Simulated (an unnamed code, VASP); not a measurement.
# SnS2 in two plane-wave programs, part 2 of 2

Aim: how closely do two programs agree when they are given the same cell, functional and k mesh? Of the first pair: The structure shown is the start of the unnamed-code relaxation below; VASP solves that cell, so the two are compared at the walk's first step.

VASP 6.6.1 and the unnamed code.

So far: Set-up; the unnamed code: relaxation, PBE; VASP: single point, PBE, start cell, pair 1.

### 3. VASP: single point, PBE, start cell, pair 1 (continued)

Level of this step: PBE; plane waves and PAW (Sn_d, S) (VASP).

Numbers of over 12 decimals in the logs are rounded to 6 here.

Parts of OUTCAR (step 3):

```text
ion  position               nearest neighbor table
   1  0.000  0.000  0.323-   2 2.30   3 2.30   3 2.30   2 2.30   2 2.30   3 2.30
   2  0.333  0.333  0.369-   1 2.30   1 2.30   1 2.30
   3  0.666  0.666  0.277-   1 2.30   1 2.30   1 2.30

  LATTYP: Found a base centered orthorhombic cell.
 ALAT       =     3.2494544268
 B/A-ratio  =     1.7321393166
 C/A-ratio  =     8.9625971548

 Subroutine GETGRP returns: Found  2 space group operations
 (whereof  2 operations were pure point group operations)

The static configuration has the point symmetry C_1h.

 Found     25 irreducible k-points:

   k-points           NKPTS =     25   k-points in BZ     NKDIM =     25   number of bands    NBANDS=     19

   dimension x,y,z NGX =    24 NGY =   24 NGZ =  192
   dimension x,y,z NGXF=    48 NGYF=   48 NGZF=  384

   ENCUT  =  400.0 eV  29.40 Ry    5.42 a.u.   5.30  5.30 47.49*2*pi/ulx,y,z

   NELECT =      26.0000    total number of electrons

 k-points in reciprocal lattice and weights: Automatic mesh
   0.00000000  0.00000000  0.00000000       0.012
   0.11111111 -0.00000000  0.00000000       0.049
   0.22222222  0.00000000  0.00000000       0.049
   0.33333333  0.00000000  0.00000000       0.049
   0.44444444  0.00000000  0.00000000       0.049
   0.11111111  0.11111111  0.00000000       0.025
   0.22222222  0.11111111  0.00000000       0.049
   0.33333333  0.11111111  0.00000000       0.049
   0.44444444  0.11111111  0.00000000       0.049
[...]
0.44444444  0.44444444  0.00000000       0.025
  -0.44444444  0.44444444  0.00000000       0.025

 dipolmoment           0.000000      0.000000     -0.000553 electrons x Angstroem

 average (electrostatic) potential at core
       1-109.9842       2 -94.0730       3 -94.0591

 E-fermi :  -2.2551

 k-point     1 :       0.0000    0.0000    0.0000
  band No.  band energies     occupation
    ...
      9      -5.2927      2.00000
     10      -4.1620      2.00000
     11      -4.1608      2.00000
     12      -3.4117      2.00000
     13      -3.4112      2.00000
     14       0.8090      0.00000
     15       1.4734      0.00000
     16       2.4665      0.00000
     17       2.6538      0.00000
     18       2.7225      0.00000
    ...

 k-point     2 :       0.1111   -0.0000    0.0000
  band No.  band energies     occupation
    ...
      9      -5.5627      2.00000
     10      -5.0863      2.00000
     11      -4.7002      2.00000
     12      -4.1962      2.00000
     13      -3.3384      2.00000
     14       1.4006      0.00000
     15       1.9125      0.00000
     16       2.2174      0.00000
     17       2.7496      0.00000
     18       3.0448      0.00000
    ...

 k-point     3 :       0.2222    0.0000    0.0000
  band No.  band energies     occupation
    ...
      9      -7.6541      2.00000
     10      -5.7040      2.00000
     11      -5.6159      2.00000
     12      -4.8100      2.00000
     13      -3.4371      2.00000
     14       0.4650      0.00000
     15       2.4221      0.00000
     16       2.7228      0.00000
     17       3.3312      0.00000
     18       3.7672      0.00000
    ...

  Total       20.0187054     20.0246775     15.9726689     -0.0051724     -0.0040336     -0.0069866
  in kB      120.4282900    120.4642166     96.0881915     -0.0311162     -0.0242650     -0.0420301
  external PRESSURE =     112.3268994 kB  Pullay stress =       0.0000000 kB

  energy-cutoff  :      400.00
  volume of cell :      266.33
      direct lattice vectors                 reciprocal lattice vectors
     3.249579000  0.000000000  0.000000000     0.307732171 -0.177687409  0.000000000
     1.624914000  2.814146000  0.000000000     0.000000000  0.355347590  0.000000000
     0.000000000  0.000000000 29.123551000     0.000000000  0.000000000  0.034336472

 POSITION                                       TOTAL-FORCE (eV/Angst)
 -----------------------------------------------------------------------------------
      0.00000      0.00000      9.40405        -0.062681     -0.036187     -0.058249
      1.62216      0.93651     10.73342         0.028745      0.016595      6.041252
      3.24661      1.87434      8.07164         0.033936      0.019592     -5.983003
 -----------------------------------------------------------------------------------
    total drift:                                0.000187     -0.000236     -0.000061

  FREE ENERGIE OF THE ION-ELECTRON SYSTEM (eV)
  ---------------------------------------------------
  free  energy   TOTEN  =       -10.2448290631 eV

  energy  without entropy=      -10.2448290629  energy(sigma->0) =      -10.24482906

 vacuum level on the upper side and lower side of the slab         2.771         2.782

 total charge
# of ion       s       p       d       tot
------------------------------------------
    1        1.034   1.535  10.436  13.005
    2        1.363   2.556   0.000   3.919
    3        1.363   2.555   0.000   3.918
--------------------------------------------------
tot          3.760   6.646  10.436  20.842

[... 3 further parts left out ...]
```

### 4. Side by side

Known differences besides the potentials themselves: the unnamed code cuts the interaction across the vacuum, VASP repeats the sheet with a dipole correction (LDIPOL); the cutoff is 420 eV in the unnamed code and 400 eV in VASP. Total energies have different zeros and are not compared.

Forces (eV/Å; atoms numbered as in POSCAR):

```
atom         unnamed x, y, z            VASP x, y, z
 Sn1  -0.064, -0.037, -0.059  -0.063, -0.036, -0.058
  S2     0.030, 0.017, 6.084     0.029, 0.017, 6.041
  S3    0.035, 0.020, -6.025    0.034, 0.020, -5.983
```

The forces differ by 20 meV/Å r.m.s., which is 0.7 % of the r.m.s. force of 2.834 eV/Å (both taken over all components). Where the cell holds vacuum, a pressure given here is an average over it and none of the material.

### 5. The unnamed code: relaxation, PBE

This run makes the geometry at which the two programs are then compared.

The structure compared here is the end of the unnamed-code relaxation.

This is the run of step 2 again, met here at its other cell.

### 6. VASP: single point, PBE, relaxed cell, pair 2

The same cell, functional, mesh and smearing now go to VASP, with its own data sets.

Input file INCAR:

```
SYSTEM = SnS2
PREC = Accurate
ENCUT = 400
EDIFF = 1E-06
NELM = 120
ISMEAR = -1
SIGMA = 0.05
LREAL = .FALSE.
ALGO = Normal
GGA = PE
NBANDS = 19
LORBIT = 11
LWAVE = .FALSE.
LCHARG = .FALSE.
ISIF = 2
LDIPOL = .TRUE.
IDIPOL = 3
DIPOL = 0.5 0.5 0.323
LVHAR = .TRUE.
LASPH = .TRUE.
GGA_COMPAT = .FALSE.
EFERMI = MIDGAP
NELMDL = -8
KPAR = 2
```

Input file POSCAR:

```
SnS2
1.0
    3.7020261613     -0.0000802081      0.0000000000
    1.8510848793      3.2060072481      0.0000000000
    0.0000000000      0.0000000000     29.1235510484
Sn S
1 2
Direct
    0.9996088842      0.9996088842      0.3228669855
    0.3329409938      0.3329409938      0.3735576080
    0.6662755221      0.6662755221      0.2721766308
```

Input file KPOINTS:

```
Automatic mesh
0
Gamma
9 9 1
0 0 0
```

PAW data sets: Sn_d and S (PBE family, release 64).

Run with:

```
mpirun -np 2 vasp_std
```

The program printed:

```text
[... set-up lines as in an earlier step ...]
 entering main loop
       N       E                     dE             d eps       ncg     rms          rms(c)
DAV:   1     0.169480876803E+03    0.16948E+03   -0.96682E+03   552   0.866E+02
DAV:   2     0.717295796739E+01   -0.16231E+03   -0.15816E+03   624   0.217E+02
DAV:   3    -0.132077292762E+02   -0.20381E+02   -0.20326E+02   585   0.872E+01
DAV:   4    -0.137278737641E+02   -0.52014E+00   -0.51954E+00   680   0.171E+01
[...]
DAV:  22    -0.132131906542E+02   -0.29038E-05   -0.32489E-08   477   0.704E-04    0.751E-04
DAV:  23    -0.132131923451E+02   -0.16909E-05   -0.19207E-08   456   0.546E-04    0.648E-04
DAV:  24    -0.132131932638E+02   -0.91871E-06   -0.15582E-08   464   0.632E-04
   1 F= -.13213193E+02 E0= -.13213193E+02  d E =-.256965E-07
```

OUTCAR, selected parts (step 6):

```text
  Total       -0.0402961     -0.0402961      0.0187987     -0.0000000     -0.0000000      0.0000000
  in kB       -0.1867754     -0.1867753      0.0871333     -0.0000001     -0.0000000      0.0000000
  external PRESSURE =      -0.0954725 kB  Pullay stress =       0.0000000 kB

 POSITION                                       TOTAL-FORCE (eV/Angst)
 -----------------------------------------------------------------------------------
      5.55094      3.20467      9.40303        -0.000000     -0.000000      0.000000
      1.84886      1.06738     10.87932        -0.000000     -0.000000      0.015159
      3.69990      2.13603      7.92675         0.000000      0.000000     -0.015159
 -----------------------------------------------------------------------------------
    total drift:                                0.003587      0.002071     -0.007465

  FREE ENERGIE OF THE ION-ELECTRON SYSTEM (eV)
  ---------------------------------------------------
  free  energy   TOTEN  =       -13.2131932638 eV

  energy  without entropy=      -13.2131932381  energy(sigma->0) =      -13.21319325

[... 3 further parts left out ...]
[key lines of the parts left out:]
E-fermi :  -3.7655
```

### 7. Comparison

The two programs side by side:

```
              quantity  unnamed  VASP  difference
gap on the k mesh (eV)   1.645  1.643      +0.002
```

The largest component of a force difference here is 4 meV/Å. A gap on the mesh is an upper bound, since the band edges may lie between its points. Where the cell holds vacuum, a pressure given here is an average over it and none of the material.

### 8. What came out

```
r.m.s. force difference (single point, PBE, start cell, pair 1)           : 0.71 % of the r.m.s. force
difference in gap on the k mesh (single point, PBE, relaxed cell, pair 2) : 0.0015 eV
```

In words: The r.m.s. force difference is 0.71 % of the r.m.s. force (single point, PBE, start cell, pair 1), within the 3 % picked in this series as the mark of a large difference. How closely two codes agree says nothing of how well the functional describes the real material.

[Lines on the potential files, build, host, timing and source positions are cut from VASP's logs without a mark.]

[Logs are printed without paths, hosts, clocks, repeated set-up lines and the standing remarks that a program may print on its own settings, such as how far it seeks lower states.]

[Hosts, paths, dates, database ids (printed as entryN), source tags and the programs' standing remarks are cut or masked in the printed files.]

[VASP runs that did not converge can be left out without a line of their own.]
